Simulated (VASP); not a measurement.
# AlRh (Pm-3m) in VASP: a series of runs, part 2 of 2

VASP 6.6.1. The steps go on from the part before.

### 3 Single point, r2SCAN (x and y stretched by -1.5 %, z held)

Input file POSCAR:

```
AlRh
1.0
    2.9326626330      0.0000000000      0.0000000000
    0.0000000000      2.9326626330      0.0000000000
    0.0000000000      0.0000000000      2.9773224700
Al Rh
1 1
Direct
    0.0000000000      0.0000000000      0.0000000000
    0.5000000000      0.5000000000      0.5000000000
```

Input file INCAR.step1:

```
SYSTEM = AlRh
  ALGO = Normal
  EDIFF = 1E-4
  ENCUT = 520
  GGA = PE
  ISMEAR = -1
  LASPH = .True.
  LCHARG = .False.
  LREAL = .False.
  LWAVE = .True.
  NBANDS = 16
  NELM = 100
  PREC = Accurate
  SIGMA = 0.03
```

Input file INCAR.step2:

```
SYSTEM = AlRh
  ALGO = Normal
  EDIFF = 1E-6
  ENCUT = 520
  ISIF = 2
  ISMEAR = -1
  ISTART = 1
  LASPH = .True.
  LCHARG = .False.
  LMIXTAU = .True.
  LREAL = .False.
  LWAVE = .False.
  METAGGA = R2SCAN
  NBANDS = 16
  NELM = 100
  PREC = Accurate
  SIGMA = 0.03
```

Input file KPOINTS:

```
k-points
0
Gamma
  11 11 11
  0 0 0
```

Potentials or basis: VASP PAW PBE potentials, release 64 (Al, Rh_pv).

The run is started by

```console
cat potpaw_PBE.64/Al/POTCAR potpaw_PBE.64/Rh_pv/POTCAR > POTCAR
cp INCAR.step1 INCAR
mpirun -np 1 vasp_std > vasp.out
cp INCAR.step2 INCAR
mpirun -np 1 vasp_std > vasp.out
```

OUTCAR:

```text
SYSTEM = AlRh
   EDIFF = 1E-6
   ENCUT = 520
   ISIF = 2
   ISMEAR = -1
   ISTART = 1
   LASPH = .True.
   LREAL = .False.
   METAGGA = R2SCAN
   NELM = 100
   PREC = Accurate

 ion  position               nearest neighbor table
   1  0.000  0.000  0.000-   2 2.55   2 2.55   2 2.55   2 2.55   2 2.55   2 2.55   2 2.55   2 2.55

   2  0.500  0.500  0.500-   1 2.55   1 2.55   1 2.55   1 2.55   1 2.55   1 2.55   1 2.55   1 2.55

  LATTYP: Found a simple tetragonal cell.
 ALAT       =     2.9326626330
 C/A-ratio  =     1.0152284264

  Lattice vectors:

 A1 = (   2.9326626330,   0.0000000000,   0.0000000000)
 A2 = (   0.0000000000,   2.9326626330,   0.0000000000)
 A3 = (   0.0000000000,   0.0000000000,   2.9773224700)

Analysis of symmetry for initial positions (statically):
=====================================================================
 Subroutine PRICEL returns:
 Original cell was already a primitive cell.

 Routine SETGRP: Setting up the symmetry group for a
 simple tetragonal supercell.

 Subroutine GETGRP returns: Found 16 space group operations
 (whereof 16 operations were pure point group operations)
 out of a pool of 16 trial point group operations.

The static configuration has the point symmetry D_4h.

Analysis of symmetry for dynamics (positions and initial velocities):
=====================================================================
 Subroutine PRICEL returns:
 Original cell was already a primitive cell.

 Routine SETGRP: Setting up the symmetry group for a
 simple tetragonal supercell.

 Subroutine GETGRP returns: Found 16 space group operations
 (whereof 16 operations were pure point group operations)
 out of a pool of 16 trial point group operations.

The dynamic configuration has the point symmetry D_4h.

 Subroutine INISYM returns: Found 16 space group operations
 (whereof 16 operations are pure point group operations),
 and found     1 'primitive' translations

----------------------------------------------------------------------------------------

                                     Primitive cell

  volume of cell :      25.6065

  direct lattice vectors                    reciprocal lattice vectors
     2.932662633  0.000000000  0.000000000     0.340987057  0.000000000  0.000000000
     0.000000000  2.932662633  0.000000000     0.000000000  0.340987057  0.000000000
     0.000000000  0.000000000  2.977322470     0.000000000  0.000000000  0.335872251

  length of vectors
     2.932662633  2.932662633  2.977322470     0.340987057  0.340987057  0.335872251

  position of ions in fractional coordinates (direct lattice)
     0.000000000  0.000000000  0.000000000
     0.500000000  0.500000000  0.500000000

  ion indices of the primitive-cell ions
   primitive index   ion index
                 1           1
                 2           2

----------------------------------------------------------------------------------------

 KPOINTS: k-points

Automatic generation of k-mesh.
 Grid dimensions read from file:
 generate k-points for:   11   11   11

 Generating k-lattice:

  Cartesian coordinates                     Fractional coordinates (reciprocal lattice)
     0.030998823  0.000000000  0.000000000     0.090909091  0.000000000  0.000000000
     0.000000000  0.030998823  0.000000000     0.000000000  0.090909091  0.000000000
     0.000000000  0.000000000  0.030533841     0.000000000  0.000000000  0.090909091

  Length of vectors
     0.030998823  0.030998823  0.030533841

  Shift w.r.t. Gamma in fractional coordinates (k-lattice)
     0.000000000  0.000000000  0.000000000

 Subroutine IBZKPT returns following result:
 ===========================================

 Found    126 irreducible k-points:

 Following reciprocal coordinates:
            Coordinates               Weight
  0.000000  0.000000  0.000000      1.000000
  0.090909  0.000000  0.000000      4.000000
  0.181818  0.000000  0.000000      4.000000
  0.272727  0.000000  0.000000      4.000000
  0.363636  0.000000  0.000000      4.000000
  0.454545  0.000000  0.000000      4.000000
[... 16 lines left out ...]
  0.090909  0.000000  0.090909      8.000000
  0.181818  0.000000  0.090909      8.000000
 [... further k-points ...]
   k-points           NKPTS =    126   k-points in BZ     NKDIM =    126   number of bands    NBANDS=     16
   number of dos      NEDOS =    301   number of ions     NIONS =      2
   total plane-waves  NPLWV =  13824
   dimension x,y,z NGX =    24 NGY =   24 NGZ =   24
   dimension x,y,z NGXF=    48 NGYF=   48 NGZF=   48
   ions per type =               1   1
   NGX,Y,Z   is equivalent  to a cutoff of  13.61, 13.61, 13.40 a.u.
   NGXF,Y,Z  is equivalent  to a cutoff of  27.21, 27.21, 26.80 a.u.
 SYSTEM =  AlRh
   PREC   = accura    normal or accurate (medium, high low for compatibility)
   ISTART =      1    job   : 0-new  1-cont  2-samecut
   ICHARG =      0    charge: 1-file 2-atom 10-const
   ISPIN  =      1    spin polarized calculation?
   LNONCOLLINEAR =      F non collinear calculations
   LSORBIT =      F    spin-orbit coupling
   LASPH  =      T    aspherical Exc in radial PAW
   ENCUT  =  520.0 eV  38.22 Ry    6.18 a.u.   5.45  5.45  5.54*2*pi/ulx,y,z
   NELM   =    100;   NELMIN=  2; NELMDL=  0     # of ELM steps
   EDIFF  = 0.1E-05   stopping-criterion for ELM
   LREAL  =      F    real-space projection
   EDIFFG = 0.1E-04   stopping-criterion for IOM
   NSW    =      0    number of steps for IOM
   IBRION =     -1    ionic relax: 0-MD 1-quasi-New 2-CG
   NFREE  =      0    steps in history (QN), initial steepest desc. (CG)
   ISIF   =      2    stress and relaxation
   ISYM   =      2    0-nonsym 1-usesym 2-fastsym
   POTIM  = 0.5000    time-step for ionic-motion
   TEBEG  =    0.0;   TEEND  =   0.0 temperature during run
   PSTRESS=    0.0 pullay stress
   NELECT =      18.0000    total number of electrons
   NUPDOWN=      -1.0000    fix difference up-down
   EMIN   =  10.00;   EMAX   =-10.00  energy-range for DOS
   EFERMI =   0.00;   METHOD = LEGACY
   ISMEAR =    -1;   SIGMA  =   0.03  broadening in eV -4-tet -1-fermi 0-gaus
   EFERMI_NEDOS =   21; number of points for ismear=-14 and -15
   IALGO  =     38    algorithm
   IMIX   =      4    mixing-type and parameters
     AMIX     =   0.40;   BMIX     =  1.00
     AMIX_MAG =   1.60;   BMIX_MAG =  1.00
  volume/ion in A,a.u.               =      12.80        86.40
  Fermi-wavevector in a.u.,A,eV,Ry     =   1.455623  2.750729 28.828554  2.118839
  Thomas-Fermi vector in A             =   2.572636
   LORBIT       =      0    0 simple, 1 ext, 2 COOP (PROOUT), +10 PAW based schemes
   METAGGA = R2SCAN    functional components
   LHFCALC =     F    Hartree Fock is set to
   AEXX    =    0.0000 exact exchange contribution
   IVDW    =     0    specifies the selected vdW correction
   LEPSILON=     F    determine dielectric tensor
   LRPA    =     F    only Hartree local field effects (RPA)
 non-spin polarized calculation
  energy-cutoff  :      520.00
  volume of cell :       25.61
 maximum number of plane-waves:       719
 NGX is ok and might be reduce to    24
   NGX = 11   NGY = 11   NGZ = 11

 number of electron      18.0000003 magnetization

 Free energy of the ion-electron system (eV)
  ---------------------------------------------------
  ext. energy  EPLUGINS =         0.00000000
  ---------------------------------------------------
  free energy    TOTEN  =       -33.20007657 eV

  energy without entropy =      -33.19805135  energy(sigma->0) =      -33.19906396

 E-fermi :  12.1875     XC(G=0): -13.8644

 val. band max:       12.1603182839   @ k =   0.3636   0.0909   0.4545
 cond. band min:      12.2067325332   @ k =   0.4545   0.1818   0.4545
 fundamental gap:      0.0464142492
 Fermi energy:        12.1874707958

 k-point     1 :       0.0000    0.0000    0.0000
  band No.  band energies     occupation
      1     -36.2536      2.00000
      2     -36.2299      2.00000
      3     -36.2299      2.00000
      4       0.4134      2.00000
      5       6.6448      2.00000
      6       6.6550      2.00000
[... 8 lines left out ...]
     15      27.7825      0.00000
     16      30.0151      0.00000
[... 419 lines left out ...]
 k-point    24 :       0.1818    0.0000    0.0909
  band No.  band energies     occupation
      1     -36.2860      2.00000
      2     -36.2619      2.00000
      3     -36.2240      2.00000
      4       1.2459      2.00000
      5       6.8830      2.00000
      6       6.9301      2.00000
[... 8 lines left out ...]
     15      29.0590      0.00000
     16      29.9749      0.00000

 [... further k-points ...]
[... 5 lines left out ...]
  --------------------------------------------------------------------------------------
  -------------------------------------------------------------------------------------
  Total        1.3217574      1.3217574      0.8447214      0.0000000      0.0000000      0.0000000
  in kB       82.7012850     82.7012850     52.8535300      0.0000000      0.0000000      0.0000000
  external PRESSURE =      72.7520333 kB  Pullay stress =       0.0000000 kB

 VOLUME and BASIS-vectors are now :
 -----------------------------------------------------------------------------
  energy-cutoff  :      520.00
  volume of cell :       25.61
      direct lattice vectors                 reciprocal lattice vectors
     2.932662633  0.000000000  0.000000000     0.340987057  0.000000000  0.000000000
     0.000000000  2.932662633  0.000000000     0.000000000  0.340987057  0.000000000
     0.000000000  0.000000000  2.977322470     0.000000000  0.000000000  0.335872251

 POSITION                                       TOTAL-FORCE (eV/Angst)
 -----------------------------------------------------------------------------------
      0.00000      0.00000      0.00000         0.000000      0.000000      0.000000
      1.46633      1.46633      1.48866         0.000000      0.000000      0.000000
 -----------------------------------------------------------------------------------
    total drift:                                0.000000     -0.000000     -0.000000

  FREE ENERGIE OF THE ION-ELECTRON SYSTEM (eV)
  ---------------------------------------------------
  free  energy   TOTEN  =       -33.2000765678 eV

  energy  without entropy=      -33.1980513487  energy(sigma->0) =      -33.19906396
```

It took 79 s on 1 thread of AMD EPYC 9R45 (Zen 5), shared host; peak memory 0.15 GiB.

What came out:

```yaml
Free_energy: -33.2001 eV
Pressure: 7.3 GPa
Band_gap_on_the_k_mesh: none (metal or under the smearing width)
```

Stress tensor (GPa, compression positive):
```
8.27 0.00 0.00
0.00 8.27 0.00
0.00 0.00 5.29
```

Caveat: the PAW data sets were made with another functional, which shifts forces and pressure a little.
